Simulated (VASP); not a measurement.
RuO2 (rutile): the bulk modulus from VASP (plane waves, PAW) at several levels of theory. Static lattice, third-order Birch-Murnaghan fit over five volumes.  The measured value holds thermal and zero-point effects that the static calculation lacks.

| level | bulk modulus (GPa) | error against measurement |
|---|---|---|
| LDA | 299 | +10.8 % |
| PBE | 250 | -7.2 % |
| PBEsol | 278 | +3.0 % |
| r2SCAN | 278 | +2.9 % |

Measured: 270 GPa (as given by YANLING LI et al., International Journal of Modern Physics C (2008), arXiv:0807.3251).

The cell of the LDA run:

```cif
data_O4Ru2
_chemical_formula_sum 'Ru2 O4'
_space_group_name_H-M_alt 'P 1'
_space_group_IT_number 1
_cell_length_a 4.43110
_cell_length_b 4.43110
_cell_length_c 3.07943
_cell_angle_alpha 90.000
_cell_angle_beta 90.000
_cell_angle_gamma 90.000
loop_
_space_group_symop_operation_xyz
  'x, y, z'
loop_
_atom_site_label
_atom_site_type_symbol
_atom_site_fract_x
_atom_site_fract_y
_atom_site_fract_z
_atom_site_occupancy
Ru1 Ru 0.00000 0.00000 0.00000 1
Ru2 Ru 0.50000 0.50000 0.50000 1
O1 O 0.30648 0.30648 0.00000 1
O2 O 0.80648 0.19352 0.50000 1
O3 O 0.19352 0.80648 0.50000 1
O4 O 0.69352 0.69352 0.00000 1
```

Only levels that ran to the end are used. Left out are those held back, those with too coarse a band path, GW runs whose mesh misses a band edge, hybrids' fits of cells that aren't cubic and levels without matching references; a question may draw on a part of the rest.

The compound is RuO2 in the rutile structure.
